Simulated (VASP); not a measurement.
# How U changes CrO2, part 2 of 3

What does DFT+U do to CrO2? The start is a cell from a database of measured crystal structures.

VASP 6.6.1, plane waves and PAW; the level of theory is named at each step.

Still holding for the runs below: The magnetic state follows from one typed start and may not be the lowest. The k-mesh is coarse for a metal.

So far, largest spin moment in the PAW sphere (μB): step 2 (series over U, start order fm, U 0) 2.08.

## 3. Series over U, start order AFM, U 0

This step: PBEsol, spin-polarised from an antiferromagnetic start; plane waves and PAW (Cr_pv, O) (VASP 6.6.1).

INCAR reads:

```
SYSTEM = CrO2
PREC = Accurate
ENCUT = 480
EDIFF = 1E-06
NELM = 150
ISMEAR = 0
SIGMA = 0.05
LREAL = .FALSE.
ALGO = Normal
GGA = PS
NBANDS = 33
ISPIN = 2
MAGMOM = 3 -3 0 0 0 0
LASPH = .TRUE.
LMAXMIX = 4
LORBIT = 11
LWAVE = .FALSE.
LCHARG = .FALSE.
AMIX = 0.2
BMIX = 1E-04
AMIX_MAG = 0.8
BMIX_MAG = 1E-04
NEDOS = 1200
```

POSCAR reads:

```
CrO2
1.0
    4.4210000000      0.0000000000      0.0000000000
    0.0000000000      4.4210000000      0.0000000000
    0.0000000000      0.0000000000      2.9170000000
Cr O
2 4
Direct
    0.5000000000      0.5000000000      0.5000000000
    0.0000000000      0.0000000000      0.0000000000
    0.8010000000      0.1990000000      0.5000000000
    0.6990000000      0.6990000000      0.0000000000
    0.1990000000      0.8010000000      0.5000000000
    0.3010000000      0.3010000000      0.0000000000
```

KPOINTS reads:

```
Automatic mesh
0
Gamma
4 4 6
0 0 0
```

Potentials, in the order of the species: Cr_pv and O (PBE family, release 64).

Launch:

```console
> mpirun -np 1 vasp_std
```

Output:

```text
[banner, memory and clock lines left out]
running    1 mpi-ranks, on    1 nodes
 distrk:  each k-point on    1 cores,    1 groups
 distr:  one band on    1 cores,    1 groups

 POSCAR found type information on POSCAR CrO
 POSCAR found :  2 types and       6 ions
 [... a notice as in an earlier step ...]

 LDA part: xc-table for (Slater+PW92), standard interpolation
 POSCAR, INCAR and KPOINTS ok, starting setup
 FFT: planning ... GRIDC
 FFT: planning ... GRID_SOFT
 FFT: planning ... GRID
 WAVECAR not read
 entering main loop
       N       E                     dE             d eps       ncg     rms          rms(c)
DAV:   1     0.568410326975E+03    0.56841E+03   -0.24907E+04  3168   0.154E+03
DAV:   2    -0.157737124389E+02   -0.58418E+03   -0.53633E+03  3479   0.472E+02
DAV:   3    -0.665431567396E+02   -0.50769E+02   -0.49526E+02  3361   0.150E+02
DAV:   4    -0.676465644363E+02   -0.11034E+01   -0.10951E+01  3733   0.218E+01
DAV:   5    -0.676779455492E+02   -0.31381E-01   -0.31359E-01  4061   0.330E+00    0.431E+01
DAV:   6    -0.526898173233E+02    0.14988E+02   -0.23381E+01  3807   0.522E+01    0.171E+01
DAV:   7    -0.529045164562E+02   -0.21470E+00   -0.40003E+00  3500   0.156E+01    0.123E+01
DAV:   8    -0.527600060871E+02    0.14451E+00   -0.66532E-01  3635   0.106E+01    0.122E+01
DAV:   9    -0.531736509049E+02   -0.41364E+00   -0.86102E-01  3706   0.139E+01    0.725E+00
DAV:  10    -0.527142534782E+02    0.45940E+00   -0.41789E-01  4118   0.964E+00    0.200E+00
DAV:  11    -0.526926506424E+02    0.21603E-01   -0.12834E-01  3997   0.357E+00    0.642E-01
DAV:  12    -0.526907682054E+02    0.18824E-02   -0.94112E-03  3882   0.794E-01    0.429E-01
DAV:  13    -0.526889129535E+02    0.18553E-02   -0.86010E-03  3692   0.669E-01    0.274E-01
DAV:  14    -0.526889997784E+02   -0.86825E-04   -0.30339E-04  4232   0.108E-01    0.121E-01
DAV:  15    -0.526890086406E+02   -0.88623E-05   -0.54001E-05  4348   0.668E-02    0.719E-02
DAV:  16    -0.526889998468E+02    0.87939E-05   -0.15556E-05  4307   0.477E-02    0.427E-02
DAV:  17    -0.526889985308E+02    0.13159E-05   -0.31156E-05  3988   0.366E-02    0.183E-02
DAV:  18    -0.526889989400E+02   -0.40919E-06   -0.14819E-06  2041   0.104E-02
   1 F= -.52688999E+02 E0= -.52686641E+02  d E =-.471641E-02  mag=    -0.0000
```

The job ended after 79 s (1 MPI rank of AMD EPYC 7R43, shared host; peak memory 0.17 GiB).

From OUTCAR (step 3):

```text
 Found     24 irreducible k-points:

   NELECT =      48.0000    total number of electrons

 E-fermi :   5.4536

 spin component 1
 k-point     1 :       0.0000    0.0000    0.0000
  band No.  band energies     occupation
    ...
     21       4.2408      1.00000
     22       4.3988      1.00000
     23       4.6900      1.00000
     24       4.6900      1.00000
     25       5.2303      1.00000
     26       6.1954      0.00000
     27       6.3943      0.00000
     28       7.5617      0.00000
     29       7.8469      0.00000
     30       9.5497      0.00000
    ...

 k-point     2 :       0.2500    0.0000    0.0000
  band No.  band energies     occupation
    ...
     20       3.2347      1.00000
     21       3.7547      1.00000
     22       4.4246      1.00000
     23       4.7191      1.00000
     24       5.1157      1.00000
     25       5.7043      0.00000
     26       6.7144      0.00000
     27       6.7834      0.00000
     28       7.6268      0.00000
     29       8.0601      0.00000
    ...

 k-point     3 :       0.5000    0.0000    0.0000
  band No.  band energies     occupation
    ...
     20       2.6178      1.00000
     21       3.8442      1.00000
     22       3.8853      1.00000
     23       4.8798      1.00000
     24       5.4202      0.82746
     25       6.0751      0.00000
     26       6.9616      0.00000
     27       7.1955      0.00000
     28       7.3658      0.00000
     29       8.9805      0.00000
    ...

 k-point     4 :       0.2500    0.2500    0.0000
  band No.  band energies     occupation
    ...
     20       3.2372      1.00000
     21       3.3590      1.00000
     22       4.1698      1.00000
     23       4.7049      1.00000
     24       4.7908      1.00000
     25       6.1212      0.00000
     26       6.3047      0.00000
     27       7.2087      0.00000
     28       7.6012      0.00000
     29       8.3538      0.00000
    ...

  Total       -2.1110878     -2.1110878     -4.0497744      0.0000000      0.0000000      0.0000000
  in kB      -59.3252283    -59.3252283   -113.8056835      0.0000000      0.0000000      0.0000000
  external PRESSURE =     -77.4853800 kB  Pullay stress =       0.0000000 kB

 POSITION                                       TOTAL-FORCE (eV/Angst)
 -----------------------------------------------------------------------------------
      2.21050      2.21050      1.45850         0.000000      0.000000     -0.000000
      0.00000      0.00000      0.00000         0.000000      0.000000     -0.000000
      3.54122      0.87978      1.45850         0.266162     -0.266162     -0.000000
      3.09028      3.09028      0.00000        -0.266162     -0.266162     -0.000000
      0.87978      3.54122      1.45850        -0.266162      0.266162      0.000000
      1.33072      1.33072      0.00000         0.266162      0.266162      0.000000
 -----------------------------------------------------------------------------------
    total drift:                                0.000000     -0.000000     -0.000000

  FREE ENERGIE OF THE ION-ELECTRON SYSTEM (eV)
  ---------------------------------------------------
  free  energy   TOTEN  =       -52.6889989400 eV

  energy  without entropy=      -52.6842825335  energy(sigma->0) =      -52.68664074

 total charge
# of ion       s       p       d       tot
------------------------------------------
    1        0.359   6.469   4.055  10.884
    2        0.359   6.469   4.055  10.884
    3        1.571   3.439   0.000   5.010
    4        1.571   3.439   0.000   5.010
    5        1.571   3.439   0.000   5.010
    6        1.571   3.439   0.000   5.010
--------------------------------------------------
tot          7.002  26.693   8.110  41.805

 magnetization (x)
# of ion       s       p       d       tot
------------------------------------------
    1        0.011   0.014   1.716   1.740
    2       -0.011  -0.014  -1.716  -1.740
    3        0.000   0.015   0.000   0.015
    4       -0.000  -0.015   0.000  -0.015
    5        0.000   0.015   0.000   0.015
    6       -0.000  -0.015   0.000  -0.015
--------------------------------------------------
tot          0.000   0.000  -0.000  -0.000

[... 9 parts as in an earlier step ...]

[... 5 further parts left out ...]
```

Numbers from this step:

```yaml
free_energy_toten: -52.6890 eV
energy_at_zero_smearing: -52.6866 eV
fermi_energy: 5.454 eV
dos_at_the_fermi_level: 3.223 states/eV/cell
```

Spin moment in the PAW sphere by atom:

| atom | spin moment in the PAW sphere (μB) |
| --- | --- |
| Cr1 | 1.74 |
| Cr2 | -1.74 |
| O3 | 0.01 |
| O4 | -0.01 |
| O5 | 0.01 |
| O6 | -0.01 |

The density of states has structure finer than the step of the table below, so its rows give means over 1 eV, whole bins alone (the curve runs from -12.0 to 5.01 eV). Peaks (eV: height): total up -6.0: 4.70, -0.4: 5.57, 1.8: 4.85, 2.0: 4.89; total down -5.8: 4.16, -3.3: 3.83, -0.4: 4.97, 2.1: 4.43; Cr p up -6.0: 0.191, -4.0: 0.179, -3.6: 0.197, -3.3: 0.237; Cr p down -6.0: 0.191, -4.0: 0.179, -3.6: 0.197, -3.3: 0.237.

Means over bins of 0.092 eV. Table of density of states by energy, zero at the Fermi level; means over each step; 7 of 11 lines; values in states/eV/cell:

| energy (eV) | total up | total down | Cr s up = Cr s down | Cr p up | Cr p down | Cr d up | Cr d down |
| --- | --- | --- | --- | --- | --- | --- | --- |
| -9 | 0 | 0 | 0 | 0 | 0 | 0 | 0 |
| -8 | 0.00217 | 0.00217 | 3.7e-4 | 0 | 0 | 3.5e-4 | 3.5e-4 |
| -7 | 0.627 | 0.630 | 0.0557 | 0.0132 | 0.0133 | 0.147 | 0.147 |
| -6 | 2.69 | 2.68 | 0.0935 | 0.100 | 0.100 | 0.612 | 0.612 |
| -5 | 1.99 | 2.07 | 0.0450 | 0.0459 | 0.0459 | 0.583 | 0.583 |
| -4 | 2.32 | 2.30 | 0.0483 | 0.125 | 0.125 | 0.357 | 0.357 |
| -3 | 2.25 | 2.24 | 0.0173 | 0.0924 | 0.0924 | 0.379 | 0.379 |
| -2 | 1.86 | 1.84 | 0.00780 | 0.0323 | 0.0323 | 0.217 | 0.217 |
| -1 | 0.556 | 0.570 | 0.00628 | 0.00453 | 0.00454 | 0.271 | 0.271 |
| 0 | 2.27 | 2.36 | 0.00941 | 0.0202 | 0.0202 | 1.76 | 1.76 |
| 1 | 1.11 | 0.949 | 0.00422 | 0.00435 | 0.00437 | 0.785 | 0.785 |
| 2 | 2.54 | 2.52 | 0.0111 | 0.0117 | 0.0117 | 2.01 | 2.01 |
| 3 | 1.46 | 1.46 | 0.0124 | 0.0177 | 0.0177 | 1.06 | 1.06 |
| 4 | 1.46 | 1.53 | 0.0253 | 0.0145 | 0.0145 | 1.00 | 1.00 |

Force by atom:

| atom | x (eV/Å) | y (eV/Å) | z (eV/Å) | size |
| --- | --- | --- | --- | --- |
| Cr1 | 0.000 | 0.000 | 0.000 | 0.000 |
| Cr2 | 0.000 | 0.000 | 0.000 | 0.000 |
| O3 | 0.266 | -0.266 | 0.000 | 0.376 |
| O4 | -0.266 | -0.266 | 0.000 | 0.376 |
| O5 | -0.266 | 0.266 | 0.000 | 0.376 |
| O6 | 0.266 | 0.266 | 0.000 | 0.376 |

The density of states is cut at 5.0 eV, since the bands computed begin to run out above.

Energy at zero smearing: -52.68664 eV.

## 4. Series over U, start order fm, U 1

This step: PBEsol, DFT+U (Cr d 1 eV), spin-polarised from a ferromagnetic start; plane waves and PAW (Cr_pv, O) (VASP 6.6.1).

Edit INCAR of step 3 so:

```diff
@@ -12,3 +12,9 @@
 ISPIN = 2
-MAGMOM = 3 -3 0 0 0 0
+MAGMOM = 3 3 0 0 0 0
+LDAU = .TRUE.
+LDAUTYPE = 2
+LDAUL = 2 -1
+LDAUU = 1 0
+LDAUJ = 0 0
+LDAUPRINT = 1
 LASPH = .TRUE.
```

POSCAR is that of step 3.

KPOINTS is that of step 3.

Launch:

```console
> mpirun -np 1 vasp_std
```

Output:

```text
[... set-up lines as in an earlier step ...]
 entering main loop
       N       E                     dE             d eps       ncg     rms          rms(c)
DAV:   1     0.571730543833E+03    0.57173E+03   -0.25349E+04  3168   0.154E+03
DAV:   2    -0.149895567525E+02   -0.58672E+03   -0.54326E+03  3530   0.472E+02
DAV:   3    -0.649813244515E+02   -0.49992E+02   -0.49189E+02  3346   0.150E+02
DAV:   4    -0.660525084090E+02   -0.10712E+01   -0.10654E+01  3804   0.214E+01
[...]
DAV:  17    -0.512611020067E+02    0.37455E-05   -0.14539E-05  3940   0.436E-02    0.170E-02
DAV:  18    -0.512611030380E+02   -0.10313E-05   -0.34158E-06  3487   0.150E-02    0.953E-03
DAV:  19    -0.512611032472E+02   -0.20927E-06   -0.38926E-07  1765   0.566E-03
   1 F= -.51261103E+02 E0= -.51259005E+02  d E =-.419723E-02  mag=     4.0000
```

Wall time 75 s (1 MPI rank); peak memory 0.18 GiB.

OUTCAR, selected parts (step 4):

```text
  Total       -1.5126791     -1.5126791     -1.7711826      0.0000000      0.0000000      0.0000000
  in kB      -42.5089063    -42.5089063    -49.7733024      0.0000000      0.0000000      0.0000000
  external PRESSURE =     -44.9303717 kB  Pullay stress =       0.0000000 kB

 POSITION                                       TOTAL-FORCE (eV/Angst)
 -----------------------------------------------------------------------------------
      2.21050      2.21050      1.45850         0.000000      0.000000     -0.000000
      0.00000      0.00000      0.00000         0.000000      0.000000     -0.000000
      3.54122      0.87978      1.45850         0.186894     -0.186894     -0.000000
      3.09028      3.09028      0.00000        -0.186894     -0.186894     -0.000000
      0.87978      3.54122      1.45850        -0.186894      0.186894     -0.000000
      1.33072      1.33072      0.00000         0.186894      0.186894      0.000000
 -----------------------------------------------------------------------------------
    total drift:                                0.000000     -0.000000     -0.000000

  FREE ENERGIE OF THE ION-ELECTRON SYSTEM (eV)
  ---------------------------------------------------
  free  energy   TOTEN  =       -51.2611032472 eV

  energy  without entropy=      -51.2569060195  energy(sigma->0) =      -51.25900463

 magnetization (x)
# of ion       s       p       d       tot
------------------------------------------
    1        0.021   0.033   2.114   2.168
    2        0.021   0.033   2.114   2.168
    3       -0.004  -0.102   0.000  -0.106
    4       -0.004  -0.102   0.000  -0.106
    5       -0.004  -0.102   0.000  -0.106
    6       -0.004  -0.102   0.000  -0.106
--------------------------------------------------
tot          0.027  -0.343   4.227   3.912

[... 2 parts as in an earlier step ...]

[... 1 further part left out ...]
[key lines of the parts left out:]
E-fermi :   5.4400
```

The density of states is cut at 4.7 eV, since the bands computed begin to run out above.

Energy at zero smearing: -51.25900 eV.

## 5. Series over U, start order AFM, U 1

This step: PBEsol, DFT+U (Cr d 1 eV), spin-polarised from an antiferromagnetic start; plane waves and PAW (Cr_pv, O) (VASP 6.6.1).

Edit INCAR of step 4 so:

```diff
@@ -12,3 +12,3 @@
 ISPIN = 2
-MAGMOM = 3 3 0 0 0 0
+MAGMOM = 3 -3 0 0 0 0
 LDAU = .TRUE.
```

POSCAR is that of step 4.

KPOINTS is that of step 4.

Launch:

```console
> mpirun -np 1 vasp_std
```

Output:

```text
[... set-up lines as in an earlier step ...]
 entering main loop
       N       E                     dE             d eps       ncg     rms          rms(c)
DAV:   1     0.571071426143E+03    0.57107E+03   -0.24901E+04  3168   0.154E+03
DAV:   2    -0.134137856740E+02   -0.58449E+03   -0.53632E+03  3463   0.473E+02
DAV:   3    -0.645365317784E+02   -0.51123E+02   -0.49871E+02  3362   0.151E+02
DAV:   4    -0.656475951650E+02   -0.11111E+01   -0.11022E+01  3734   0.220E+01
[...]
DAV:  15    -0.508757927558E+02    0.20741E-04   -0.12209E-04  3882   0.666E-02    0.442E-02
DAV:  16    -0.508757905800E+02    0.21758E-05   -0.36868E-05  3814   0.386E-02    0.294E-02
DAV:  17    -0.508757913130E+02   -0.73308E-06   -0.41152E-06  3429   0.171E-02
   1 F= -.50875791E+02 E0= -.50875299E+02  d E =-.985080E-03  mag=    -0.0000
```

Run time: 82 s. Hardware: 1 MPI rank; peak memory 0.17 GiB.

Parts of OUTCAR (step 5):

```text
  Total       -1.5597872     -1.5597872     -2.5101474     -0.0000000      0.0000000      0.0000000
  in kB      -43.8327243    -43.8327243    -70.5394945     -0.0000000      0.0000000      0.0000000
  external PRESSURE =     -52.7349811 kB  Pullay stress =       0.0000000 kB

 POSITION                                       TOTAL-FORCE (eV/Angst)
 -----------------------------------------------------------------------------------
      2.21050      2.21050      1.45850         0.000000      0.000000      0.000000
      0.00000      0.00000      0.00000         0.000000      0.000000      0.000000
      3.54122      0.87978      1.45850         0.179280     -0.179280      0.000000
      3.09028      3.09028      0.00000        -0.179280     -0.179280      0.000000
      0.87978      3.54122      1.45850        -0.179280      0.179280      0.000000
      1.33072      1.33072      0.00000         0.179280      0.179280     -0.000000
 -----------------------------------------------------------------------------------
    total drift:                                0.000000     -0.000000     -0.000000

  FREE ENERGIE OF THE ION-ELECTRON SYSTEM (eV)
  ---------------------------------------------------
  free  energy   TOTEN  =       -50.8757913130 eV

  energy  without entropy=      -50.8748062335  energy(sigma->0) =      -50.87529877

 magnetization (x)
# of ion       s       p       d       tot
------------------------------------------
    1        0.011   0.016   1.843   1.870
    2       -0.011  -0.016  -1.843  -1.870
    3        0.001   0.019   0.000   0.019
    4       -0.001  -0.019   0.000  -0.019
    5        0.001   0.019   0.000   0.019
    6       -0.001  -0.019   0.000  -0.019
--------------------------------------------------
tot          0.000   0.000   0.000   0.000

[... 2 parts as in an earlier step ...]

[... 1 further part left out ...]
[key lines of the parts left out:]
E-fermi :   5.3130
```

Spin moment in the PAW sphere by atom:

| atom | spin moment in the PAW sphere (μB) |
| --- | --- |
| Cr1 | 1.87 |
| Cr2 | -1.87 |
| O3 | 0.02 |
| O4 | -0.02 |
| O5 | 0.02 |
| O6 | -0.02 |

Energy at zero smearing: -50.87530 eV.

The run ends at a pressure of -5.27 GPa, with forces up to 0.25 eV/Å.

## 6. Series over U, start order fm, U 2

This step: PBEsol, DFT+U (Cr d 2 eV), spin-polarised from a ferromagnetic start; plane waves and PAW (Cr_pv, O) (VASP 6.6.1).

Edit INCAR of step 5 so:

```diff
@@ -12,3 +12,3 @@
 ISPIN = 2
-MAGMOM = 3 -3 0 0 0 0
+MAGMOM = 3 3 0 0 0 0
 LDAU = .TRUE.
@@ -16,3 +16,3 @@
 LDAUL = 2 -1
-LDAUU = 1 0
+LDAUU = 2 0
 LDAUJ = 0 0
```

POSCAR is that of step 5.

KPOINTS is that of step 5.

Launch:

```console
> mpirun -np 1 vasp_std
```

Output:

```text
[... set-up lines as in an earlier step ...]
 entering main loop
       N       E                     dE             d eps       ncg     rms          rms(c)
DAV:   1     0.574382934520E+03    0.57438E+03   -0.25346E+04  3168   0.154E+03
DAV:   2    -0.129562854480E+02   -0.58734E+03   -0.54446E+03  3530   0.473E+02
DAV:   3    -0.630165645940E+02   -0.50060E+02   -0.48859E+02  3346   0.150E+02
DAV:   4    -0.640873336747E+02   -0.10708E+01   -0.10650E+01  3820   0.214E+01
[...]
DAV:  17    -0.495817837531E+02    0.47250E-05   -0.17548E-05  3937   0.462E-02    0.245E-02
DAV:  18    -0.495817827419E+02    0.10113E-05   -0.77897E-06  3950   0.280E-02    0.112E-02
DAV:  19    -0.495817827156E+02    0.26283E-07   -0.16812E-06  2268   0.912E-03
   1 F= -.49581783E+02 E0= -.49580428E+02  d E =-.270988E-02  mag=     4.0000
```

The job ended after 90 s (1 MPI rank; peak memory 0.18 GiB).

Parts of OUTCAR (step 6):

```text
  Total       -0.9383200     -0.9383200     -0.5570528      0.0000000      0.0000000      0.0000000
  in kB      -26.3684206    -26.3684206    -15.6541506      0.0000000      0.0000000      0.0000000
  external PRESSURE =     -22.7969973 kB  Pullay stress =       0.0000000 kB

 POSITION                                       TOTAL-FORCE (eV/Angst)
 -----------------------------------------------------------------------------------
      2.21050      2.21050      1.45850         0.000000     -0.000000     -0.000000
      0.00000      0.00000      0.00000         0.000000     -0.000000     -0.000000
      3.54122      0.87978      1.45850         0.098249     -0.098249     -0.000000
      3.09028      3.09028      0.00000        -0.098249     -0.098249     -0.000000
      0.87978      3.54122      1.45850        -0.098249      0.098249     -0.000000
      1.33072      1.33072      0.00000         0.098249      0.098249      0.000000
 -----------------------------------------------------------------------------------
    total drift:                                0.000000     -0.000000     -0.000000

  FREE ENERGIE OF THE ION-ELECTRON SYSTEM (eV)
  ---------------------------------------------------
  free  energy   TOTEN  =       -49.5817827156 eV

  energy  without entropy=      -49.5790728356  energy(sigma->0) =      -49.58042778

 magnetization (x)
# of ion       s       p       d       tot
------------------------------------------
    1        0.022   0.034   2.193   2.249
    2        0.022   0.034   2.193   2.249
    3       -0.005  -0.134   0.000  -0.139
    4       -0.005  -0.134   0.000  -0.139
    5       -0.005  -0.134   0.000  -0.139
    6       -0.005  -0.134   0.000  -0.139
--------------------------------------------------
tot          0.025  -0.468   4.385   3.942

[... 2 parts as in an earlier step ...]

[... 1 further part left out ...]
[key lines of the parts left out:]
E-fermi :   5.3257
```

Spin moment in the PAW sphere by atom:

| atom | spin moment in the PAW sphere (μB) |
| --- | --- |
| Cr1 | 2.25 |
| Cr2 | 2.25 |
| O3 | -0.14 |
| O4 | -0.14 |
| O5 | -0.14 |
| O6 | -0.14 |

The density of states is cut at 4.7 eV, since the bands computed begin to run out above.

Energy at zero smearing: -49.58043 eV.

[end of part 2 of 3]

[Lines on the potential files, build, host, timing and source positions are cut from VASP's logs without a mark.]

[Logs are printed without paths, hosts, clocks, repeated set-up lines and the standing remarks that a program may print on its own settings, such as how far it seeks lower states.]

[Hosts, paths, dates, database ids (printed as entryN), source tags and the programs' standing remarks are cut or masked in the printed files.]

[In band tables of VASP the shares of atoms and orbitals are scaled to a sum of 1 inside the atoms' spheres.]

[Runs that stopped without an error message from VASP are left out.]
